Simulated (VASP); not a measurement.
# Which magnetic order does CaIrO3 take?

Is CaIrO3 a ferromagnet or an antiferromagnet at this level? The start is a cell from a database of measured crystal structures.

Calculated with VASP 6.6.1; PBEsol, DFT+U (Ir d 2 eV), spin-polarised, from parallel moments; plane waves and PAW (Ca_sv, Ir, O), in the first sound run; inputs show where later runs differ.

## 1. The starting structure

The structure is orthorhombic, space group Cmcm (No. 63). The conventional cell has a = 3.147 Å, b = 9.869 Å, c = 7.302 Å, α = 90.00°, β = 90.00°, γ = 90.00°. Nearest to Ca lie 8 O at 2.33 to 2.51 Å. Nearest to Ir lie 6 O at 1.97 to 2.05 Å. Nearest to O lie 2 Ir at 1.97 Å and 2 Ca at 2.33 Å. Nearest to O lie 2 Ir at 2.05 Å and 3 Ca at 2.46 to 2.51 Å. Farther neighbours and most contacts between anions are not listed.

Structure file:

```xyz
10
Lattice="1.5733 -4.9345 0.0000 1.5733 4.9345 0.0000 0.0000 0.0000 7.3019" Properties=species:S:1:pos:R:3 pbc="T T T"
Ca    1.5733    2.4692    1.8255
Ca    1.5733   -2.4692    5.4764
Ir    0.0000    0.0000    0.0000
Ir    0.0000    0.0000    3.6509
O     1.5733   -4.1884    1.8255
O     1.5733    4.1884    5.4764
O     1.5733   -1.2593    3.2822
O     1.5733    1.2593    6.9332
O     1.5733    1.2593    4.0197
O     1.5733   -1.2593    0.3687
```

## 2. Magnetic order, 10 atoms, start order ferro

Each run starts from other signs of the moments at the same geometry and cutoff; gentle mixing helps it keep them. Any wave vector in a name is a fraction of the reciprocal vectors of the first cell as typed.

INCAR

```
SYSTEM = CaIrO3
PREC = Normal
ENCUT = 480
EDIFF = 1E-06
NELM = 150
ISMEAR = -1
SIGMA = 0.02
LREAL = .FALSE.
ALGO = Normal
GGA = PS
NBANDS = 47
ISPIN = 2
MAGMOM = 0 0 1 1 0 0 0 0 0 0
LDAU = .TRUE.
LDAUTYPE = 2
LDAUL = -1 2 -1
LDAUU = 0 2 0
LDAUJ = 0 0 0
LDAUPRINT = 1
LASPH = .TRUE.
LMAXMIX = 4
LORBIT = 11
LWAVE = .FALSE.
LCHARG = .TRUE.
KPAR = 4
AMIX = 0.2
BMIX = 1E-04
AMIX_MAG = 0.8
BMIX_MAG = 1E-04
```

POSCAR

```
CaIrO3
1.0
    1.5733000000     -4.9345000000      0.0000000000
    1.5733000000      4.9345000000      0.0000000000
    0.0000000000      0.0000000000      7.3019000000
Ca Ir O
2 2 6
Direct
    0.2498000000      0.7502000000      0.2500000000
    0.7502000000      0.2498000000      0.7500000000
    0.0000000000      0.0000000000      0.0000000000
    0.0000000000      0.0000000000      0.5000000000
    0.9244000000      0.0756000000      0.2500000000
    0.0756000000      0.9244000000      0.7500000000
    0.6276000000      0.3724000000      0.4495000000
    0.3724000000      0.6276000000      0.9495000000
    0.3724000000      0.6276000000      0.5505000000
    0.6276000000      0.3724000000      0.0505000000
```

KPOINTS

```
Automatic mesh
0
Gamma
8 8 4
0 0 0
```

PAW data sets: Ca_sv, Ir and O (PBE family, release 64).

Command:

```
$ mpirun -np 4 vasp_std
```

What it wrote:

```text
[banner, memory and clock lines left out]
running    4 mpi-ranks, on    1 nodes
 distrk:  each k-point on    1 cores,    4 groups
 distr:  one band on    1 cores,    1 groups

 POSCAR found type information on POSCAR CaIrO
 POSCAR found :  3 types and      10 ions
|                                                                             |
|               ----> ADVICE to this user running VASP <----                  |
|                                                                             |
|     You enforced a specific xc type in the INCAR file but a different       |
|     [... a line on the potential file left out ...]
|     I HOPE YOU KNOW WHAT YOU ARE DOING!                                     |
|                                                                             |

 LDA part: xc-table for (Slater+PW92), standard interpolation
 POSCAR, INCAR and KPOINTS ok, starting setup
 FFT: planning ... GRIDC
 FFT: planning ... GRID_SOFT
 FFT: planning ... GRID
 WAVECAR not read
 entering main loop
       N       E                     dE             d eps       ncg     rms          rms(c)
DAV:   1     0.810791353462E+03    0.81079E+03   -0.35747E+04 11980   0.151E+03
DAV:   2     0.219403590252E+02   -0.78885E+03   -0.75398E+03 12251   0.458E+02
DAV:   3    -0.767038090002E+02   -0.98644E+02   -0.96657E+02 17649   0.154E+02
DAV:   4    -0.806170890965E+02   -0.39133E+01   -0.38817E+01 18128   0.304E+01
DAV:   5    -0.808075345372E+02   -0.19045E+00   -0.19026E+00 19652   0.526E+00    0.542E+01
DAV:   6    -0.692582685507E+02    0.11549E+02   -0.28063E+01 17992   0.324E+01    0.302E+01
DAV:   7    -0.691504765123E+02    0.10779E+00   -0.58857E+00 17604   0.144E+01    0.220E+01
DAV:   8    -0.690863158821E+02    0.64161E-01   -0.79599E-01 16556   0.724E+00    0.103E+01
DAV:   9    -0.691244145274E+02   -0.38099E-01   -0.14952E-01 18194   0.374E+00    0.544E+00
DAV:  10    -0.691221782639E+02    0.22363E-02   -0.80303E-02 16961   0.242E+00    0.855E-01
DAV:  11    -0.691231041946E+02   -0.92593E-03   -0.98427E-03 15306   0.610E-01    0.553E-01
DAV:  12    -0.691238902419E+02   -0.78605E-03   -0.23135E-03 15103   0.283E-01    0.411E-01
DAV:  13    -0.691242767599E+02   -0.38652E-03   -0.12199E-03 17417   0.260E-01    0.229E-01
DAV:  14    -0.691243857360E+02   -0.10898E-03   -0.46889E-04 14112   0.117E-01    0.167E-01
DAV:  15    -0.691243432446E+02    0.42491E-04   -0.17440E-04 16720   0.786E-02    0.638E-02
DAV:  16    -0.691243457126E+02   -0.24680E-05   -0.39082E-05 15028   0.384E-02    0.216E-02
DAV:  17    -0.691243429282E+02    0.27844E-05   -0.58662E-06 13130   0.172E-02    0.212E-02
DAV:  18    -0.691243424018E+02    0.52636E-06   -0.25793E-06 10458   0.123E-02
   1 F= -.69124342E+02 E0= -.69122546E+02  d E =-.359213E-02  mag=     1.9999
```

Elapsed: 83 s, on 4 MPI ranks of Intel Xeon 6975P-C (Granite Rapids), shared host; peak memory 2 GiB; 5.5 min of CPU time.

The logs omit lines about the potential files and the build; timing stands in the text.

OUTCAR, selected parts (step 2):

```text
ion  position               nearest neighbor table
   1  0.250  0.750  0.250-   5 2.33   5 2.33  10 2.46   7 2.46   7 2.46  10 2.46   9 2.51   8 2.51
                             4 3.07   3 3.07
   2  0.750  0.250  0.750-   6 2.33   6 2.33   8 2.46   8 2.46   9 2.46   9 2.46  10 2.51   7 2.51
                             4 3.07   3 3.07
   3  0.000  0.000  0.000-   5 1.97   6 1.97  10 2.05   8 2.05  10 2.05   8 2.05   1 3.07   2 3.07

  LATTYP: Found a base centered orthorhombic cell.
 ALAT       =     3.1466000000
 B/A-ratio  =     3.1364011949
 C/A-ratio  =     2.3205682324

 Subroutine GETGRP returns: Found  8 space group operations
 (whereof  4 operations were pure point group operations)

The static configuration has the point symmetry C_2h.
 The point group associated with its full space group is D_2h.

 Found     63 irreducible k-points:

   k-points           NKPTS =     63   k-points in BZ     NKDIM =     63   number of bands    NBANDS=     47

   dimension x,y,z NGX =    28 NGY =   28 NGZ =   40
   dimension x,y,z NGXF=    56 NGYF=   56 NGZF=   80

   ENCUT  =  480.0 eV  35.28 Ry    5.94 a.u.   9.25  9.25 13.04*2*pi/ulx,y,z

   NELECT =      74.0000    total number of electrons

 k-points in reciprocal lattice and weights: Automatic mesh
   0.00000000  0.00000000  0.00000000       0.004
   0.12500000  0.00000000  0.00000000       0.016
   0.25000000  0.00000000  0.00000000       0.016
   0.37500000  0.00000000  0.00000000       0.016
   0.50000000  0.00000000  0.00000000       0.008
   0.12500000  0.12500000  0.00000000       0.008
   0.25000000  0.12500000  0.00000000       0.016
   0.37500000  0.12500000  0.00000000       0.016
   0.50000000  0.12500000  0.00000000       0.016
[...]
-0.37500000  0.37500000  0.50000000       0.008
   0.50000000  0.50000000  0.50000000       0.004

atom =   3  type =  2  l = 2

 onsite density matrix

spin component  1

  0.5157  0.0000  0.0000  0.1385  0.0000
  0.0000  0.8296 -0.1760  0.0000  0.0209
  0.0000 -0.1760  0.6338  0.0000  0.0525
  0.1385  0.0000  0.0000  0.9230  0.0000
  0.0000  0.0209  0.0525  0.0000  0.9245

spin component  2

  0.4601  0.0000  0.0000  0.0103  0.0000
  0.0000  0.7402 -0.1215  0.0000  0.0605
  0.0000 -0.1215  0.5913  0.0000  0.0265
  0.0103  0.0000  0.0000  0.5108  0.0000
  0.0000  0.0605  0.0265  0.0000  0.8991

 occupancies and eigenvectors

  o =  0.4581  v =  0.0000  0.0000  0.0000  0.0000  0.0000 -0.9813  0.0000  0.0000  0.1923  0.0000      0.0000  0.0000  0.0000  0.0000  0.0000  0.0000  0.0000  0.0000  0.0000  0.0000
  o =  0.4730  v = -0.9558  0.0000  0.0000  0.2942  0.0000  0.0000  0.0000  0.0000  0.0000  0.0000      0.0000  0.0000  0.0000  0.0000  0.0000  0.0000  0.0000  0.0000  0.0000  0.0000
  o =  0.5129  v =  0.0000  0.0000  0.0000  0.0000  0.0000 -0.1923  0.0000  0.0000 -0.9813  0.0000      0.0000  0.0000  0.0000  0.0000  0.0000  0.0000  0.0000  0.0000  0.0000  0.0000
  o =  0.5159  v =  0.0000  0.0000  0.0000  0.0000  0.0000  0.0000  0.5003  0.8548  0.0000 -0.1380      0.0000  0.0000  0.0000  0.0000  0.0000  0.0000  0.0000  0.0000  0.0000  0.0000
  o =  0.5226  v =  0.0000  0.4995  0.8553  0.0000 -0.1377  0.0000  0.0000  0.0000  0.0000  0.0000      0.0000  0.0000  0.0000  0.0000  0.0000  0.0000  0.0000  0.0000  0.0000  0.0000
  o =  0.7944  v =  0.0000  0.0000  0.0000  0.0000  0.0000  0.0000 -0.7917  0.5161  0.0000  0.3268      0.0000  0.0000  0.0000  0.0000  0.0000  0.0000  0.0000  0.0000  0.0000  0.0000
  o =  0.9203  v =  0.0000  0.0000  0.0000  0.0000  0.0000  0.0000  0.3506 -0.0542  0.0000  0.9350      0.0000  0.0000  0.0000  0.0000  0.0000  0.0000  0.0000  0.0000  0.0000  0.0000
  o =  0.9242  v =  0.0000 -0.6456  0.2616  0.0000 -0.7174  0.0000  0.0000  0.0000  0.0000  0.0000      0.0000  0.0000  0.0000  0.0000  0.0000  0.0000  0.0000  0.0000  0.0000  0.0000
  o =  0.9412  v =  0.0000 -0.5776  0.4473  0.0000  0.6829  0.0000  0.0000  0.0000  0.0000  0.0000      0.0000  0.0000  0.0000  0.0000  0.0000  0.0000  0.0000  0.0000  0.0000  0.0000
  o =  0.9656  v = -0.2942  0.0000  0.0000 -0.9558  0.0000  0.0000  0.0000  0.0000  0.0000  0.0000      0.0000  0.0000  0.0000  0.0000  0.0000  0.0000  0.0000  0.0000  0.0000  0.0000

atom =   4  type =  2  l = 2

 onsite density matrix

spin component  1

  0.5157  0.0000  0.0000 -0.1385  0.0000
  0.0000  0.8296  0.1760  0.0000 -0.0209
  0.0000  0.1760  0.6338  0.0000  0.0525
 -0.1385  0.0000  0.0000  0.9230  0.0000
  0.0000 -0.0209  0.0525  0.0000  0.9245

spin component  2

  0.4601  0.0000  0.0000 -0.0103  0.0000
  0.0000  0.7402  0.1215  0.0000 -0.0605
  0.0000  0.1215  0.5913  0.0000  0.0265
 -0.0103  0.0000  0.0000  0.5108  0.0000
  0.0000 -0.0605  0.0265  0.0000  0.8991

 occupancies and eigenvectors

  o =  0.4581  v =  0.0000  0.0000  0.0000  0.0000  0.0000 -0.9813  0.0000  0.0000 -0.1923  0.0000      0.0000  0.0000  0.0000  0.0000  0.0000  0.0000  0.0000  0.0000  0.0000  0.0000
  o =  0.4730  v = -0.9558  0.0000  0.0000 -0.2942  0.0000  0.0000  0.0000  0.0000  0.0000  0.0000      0.0000  0.0000  0.0000  0.0000  0.0000  0.0000  0.0000  0.0000  0.0000  0.0000
  o =  0.5129  v =  0.0000  0.0000  0.0000  0.0000  0.0000 -0.1923  0.0000  0.0000  0.9813  0.0000      0.0000  0.0000  0.0000  0.0000  0.0000  0.0000  0.0000  0.0000  0.0000  0.0000
  o =  0.5159  v =  0.0000  0.0000  0.0000  0.0000  0.0000  0.0000 -0.5003  0.8548  0.0000 -0.1380      0.0000  0.0000  0.0000  0.0000  0.0000  0.0000  0.0000  0.0000  0.0000  0.0000
  o =  0.5226  v =  0.0000 -0.4995  0.8553  0.0000 -0.1377  0.0000  0.0000  0.0000  0.0000  0.0000      0.0000  0.0000  0.0000  0.0000  0.0000  0.0000  0.0000  0.0000  0.0000  0.0000
  o =  0.7944  v =  0.0000  0.0000  0.0000  0.0000  0.0000  0.0000  0.7917  0.5161  0.0000  0.3268      0.0000  0.0000  0.0000  0.0000  0.0000  0.0000  0.0000  0.0000  0.0000  0.0000
  o =  0.9203  v =  0.0000  0.0000  0.0000  0.0000  0.0000  0.0000 -0.3506 -0.0542  0.0000  0.9350      0.0000  0.0000  0.0000  0.0000  0.0000  0.0000  0.0000  0.0000  0.0000  0.0000
  o =  0.9242  v =  0.0000  0.6456  0.2616  0.0000 -0.7174  0.0000  0.0000  0.0000  0.0000  0.0000      0.0000  0.0000  0.0000  0.0000  0.0000  0.0000  0.0000  0.0000  0.0000  0.0000
  o =  0.9412  v =  0.0000  0.5776  0.4473  0.0000  0.6829  0.0000  0.0000  0.0000  0.0000  0.0000      0.0000  0.0000  0.0000  0.0000  0.0000  0.0000  0.0000  0.0000  0.0000  0.0000
  o =  0.9656  v = -0.2942  0.0000  0.0000  0.9558  0.0000  0.0000  0.0000  0.0000  0.0000  0.0000      0.0000  0.0000  0.0000  0.0000  0.0000  0.0000  0.0000  0.0000  0.0000  0.0000

 average (electrostatic) potential at core
       1 -42.5236       2 -42.5236       3 -53.5746       4 -53.5746       5 -70.3138
       6 -70.3138       7 -70.0601       8 -70.0601       9 -70.0601      10 -70.0601

 E-fermi :   5.1913

 spin component 1
 k-point     1 :       0.0000    0.0000    0.0000
  band No.  band energies     occupation
    ...
     34       3.1907      1.00000
     35       3.4123      1.00000
     36       4.6427      1.00000
     37       4.6873      1.00000
     38       4.9542      0.99999
     39       7.8249      0.00000
     40       8.2347      0.00000
     41       8.5455      0.00000
     42       8.8665      0.00000
     43       9.4045      0.00000
    ...

 k-point     2 :       0.1250    0.0000    0.0000
  band No.  band energies     occupation
    ...
     34       3.7866      1.00000
     35       3.9425      1.00000
     36       4.5050      1.00000
     37       4.5237      1.00000
     38       4.9171      1.00000
     39       7.8024      0.00000
     40       8.0592      0.00000
     41       8.2775      0.00000
     42       8.9576      0.00000
     43       9.9515      0.00000
    ...

 k-point     3 :       0.2500    0.0000    0.0000
  band No.  band energies     occupation
    ...
     34       4.0154      1.00000
     35       4.1919      1.00000
     36       4.1997      1.00000
     37       4.2861      1.00000
     38       4.8800      1.00000
     39       7.7653      0.00000
     40       7.8959      0.00000
     41       7.9390      0.00000
     42       9.2359      0.00000
     43      10.6786      0.00000
    ...

 k-point     4 :       0.3750    0.0000    0.0000
  band No.  band energies     occupation
    ...
     34       3.6614      1.00000
     35       3.8233      1.00000
     36       3.8450      1.00000
     37       4.5898      1.00000
     38       4.9698      0.99998
     39       7.7188      0.00000
     40       7.7697      0.00000
     41       7.9208      0.00000
     42       9.6337      0.00000
     43      10.8768      0.00000
    ...

 k-point     5 :       0.5000    0.0000    0.0000
  band No.  band energies     occupation
    ...
     34       3.2709      1.00000
     35       3.3829      1.00000
     36       3.5114      1.00000
     37       4.7102      1.00000
     38       5.0407      0.99946
     39       7.6680      0.00000
     40       7.7147      0.00000
     41       7.9643      0.00000
     42       9.8964      0.00000
     43      10.8623      0.00000
    ...

 k-point     6 :       0.1250    0.1250    0.0000
  band No.  band energies     occupation
    ...
     34       4.0387      1.00000
     35       4.1686      1.00000
     36       4.2444      1.00000
     37       4.2447      1.00000
     38       4.8602      1.00000
     39       7.7846      0.00000
     40       7.9626      0.00000
     41       8.0370      0.00000
     42       9.1930      0.00000
     43      10.7007      0.00000
    ...

  Total       -1.3105143     -3.2107897     -1.2445005      0.0000000      0.0000000      0.0000000
  in kB      -18.5196075    -45.3734573    -17.5867293      0.0000000      0.0000000      0.0000000
  external PRESSURE =     -27.1599314 kB  Pullay stress =       0.0000000 kB

  energy-cutoff  :      480.00
  volume of cell :      113.38
      direct lattice vectors                 reciprocal lattice vectors
     1.573300000 -4.934500000  0.000000000     0.317803343 -0.101327389  0.000000000
     1.573300000  4.934500000  0.000000000     0.317803343  0.101327389  0.000000000
     0.000000000  0.000000000  7.301900000     0.000000000  0.000000000  0.136950657

 POSITION                                       TOTAL-FORCE (eV/Angst)
 -----------------------------------------------------------------------------------
      1.57330      2.46922      1.82547         0.000000      0.031985      0.000000
      1.57330     -2.46922      5.47642         0.000000     -0.031985     -0.000000
      0.00000      0.00000      0.00000         0.000000     -0.000000      0.000000
      0.00000      0.00000      3.65095         0.000000      0.000000      0.000000
      1.57330     -4.18840      1.82547         0.000000      0.249236      0.000000
      1.57330      4.18840      5.47642         0.000000     -0.249236      0.000000
      1.57330     -1.25928      3.28220         0.000000      0.284860      0.080940
      1.57330      1.25928      6.93315         0.000000     -0.284860      0.080940
      1.57330      1.25928      4.01970         0.000000     -0.284860     -0.080940
      1.57330     -1.25928      0.36875         0.000000      0.284860     -0.080940
 -----------------------------------------------------------------------------------
    total drift:                                0.000000     -0.000000      0.000000

  FREE ENERGIE OF THE ION-ELECTRON SYSTEM (eV)
  ---------------------------------------------------
  free  energy   TOTEN  =       -69.1243424018 eV

  energy  without entropy=      -69.1207502675  energy(sigma->0) =      -69.12254633

 total charge
# of ion       s       p       d       tot
------------------------------------------
    1        2.031   5.868   0.288   8.187
    2        2.031   5.868   0.288   8.187
    3        0.618   0.797   6.964   8.379
    4        0.618   0.797   6.964   8.379
    5        1.556   3.459   0.000   5.015
    6        1.556   3.459   0.000   5.015
    7        1.557   3.414   0.000   4.971
    8        1.557   3.414   0.000   4.971
    9        1.557   3.414   0.000   4.971
   10        1.557   3.414   0.000   4.971
--------------------------------------------------
tot         14.639  33.906  14.503  63.048

 magnetization (x)
# of ion       s       p       d       tot
------------------------------------------
    1        0.003   0.003   0.002   0.008
    2        0.003   0.003   0.002   0.008
    3        0.003   0.002   0.623   0.629
    4        0.003   0.002   0.623   0.629
    5        0.002   0.150   0.000   0.152
    6        0.002   0.150   0.000   0.152
    7        0.002   0.079   0.000   0.080
    8        0.002   0.079   0.000   0.080
    9        0.002   0.079   0.000   0.080
   10        0.002   0.079   0.000   0.080
--------------------------------------------------
tot          0.024   0.624   1.251   1.899

[... 6 further parts left out ...]
```

The magnetic state follows from one typed start and may not be the lowest. The PAW data sets were made with PBE, which is usual practice but a small mismatch for other functionals.

Numbers from this step:

* electronic cycles: 18
* electrons: 74
* free energy (TOTEN): -69.1243 eV
* energy at zero smearing: -69.1225 eV
* Fermi energy: 5.191 eV
* moment of the cell, from the last line of the log: 2.000 μB
* metallic: yes

Spin moment in the PAW sphere by atom:

```csv
atom,spin moment in the PAW sphere (μB)
Ca1,0.008
Ca2,0.008
Ir3,0.629
Ir4,0.629
O5,0.152
O6,0.152
O7,0.080
O8,0.080
O9,0.080
O10,0.080
```

Force by atom:

```csv
atom,x (eV/Å),y (eV/Å),z (eV/Å),size
Ca1,0.000,0.032,0.000,0.032
Ca2,0.000,-0.032,0.000,0.032
Ir3,0.000,0.000,0.000,0.000
Ir4,0.000,0.000,0.000,0.000
O5,0.000,0.249,0.000,0.249
O6,0.000,-0.249,0.000,0.249
O7,0.000,0.285,0.081,0.296
O8,0.000,-0.285,0.081,0.296
O9,0.000,-0.285,-0.081,0.296
O10,0.000,0.285,-0.081,0.296
```

Spin density in the bc plane of the conventional cell at fractional x = 0.000, with atoms of Ca and Ir and O within 0.2 Å of it.

Ten even steps from '0' (0.00 e/Å³) to '9' (0.28 e/Å³), each cell a mean:
```
9620000002620000022100000016
3210000001650000000000000014
0000000000320000000000000001
0000000000000000000000000000
0362000000000000000000000000
0131000000000000000000000000
0000000000100000000000000000
1000000001540000000000000012
6420000001530000001000000015
9520000004720000045100000027
8300000001210000045100000147
4200000000000000273000000012
0100000000000000131000000000
0000000000000000000000000000
0000000100000000000000001551
0000000000000000000000000220
0000000000000000010000000000
2100000000000000252000000000
6200000000100000153000000135
9400000003510000056100000138
```
Columns run along b (9.9 Å), rows up along c (7.3 Å), edges of the conventional cell, whose origin can differ from the input's. Atoms in or near the plane, at fractional coordinates: Ca at (0.75, 0.75), Ca at (0.25, 0.25), Ir at (0.00, 0.50), Ir at (0.00, 0.00), O at (0.08, 0.75), O at (0.92, 0.25), O at (0.37, 0.95), O at (0.63, 0.45), O at (0.63, 0.05), O at (0.37, 0.55).

(Part 1 of 4 ends here.)

[Lines on the potential files, build, host, timing and source positions are cut from VASP's logs without a mark.]

[Logs are printed without paths, hosts, clocks, repeated set-up lines and the standing remarks that a program may print on its own settings, such as how far it seeks lower states.]

[Hosts, paths, dates, database ids (printed as entryN), source tags and the programs' standing remarks are cut or masked in the printed files.]

[Runs that stopped without an error message from VASP are left out.]

[In band tables of VASP the shares of atoms and orbitals are scaled to a sum of 1 inside the atoms' spheres.]
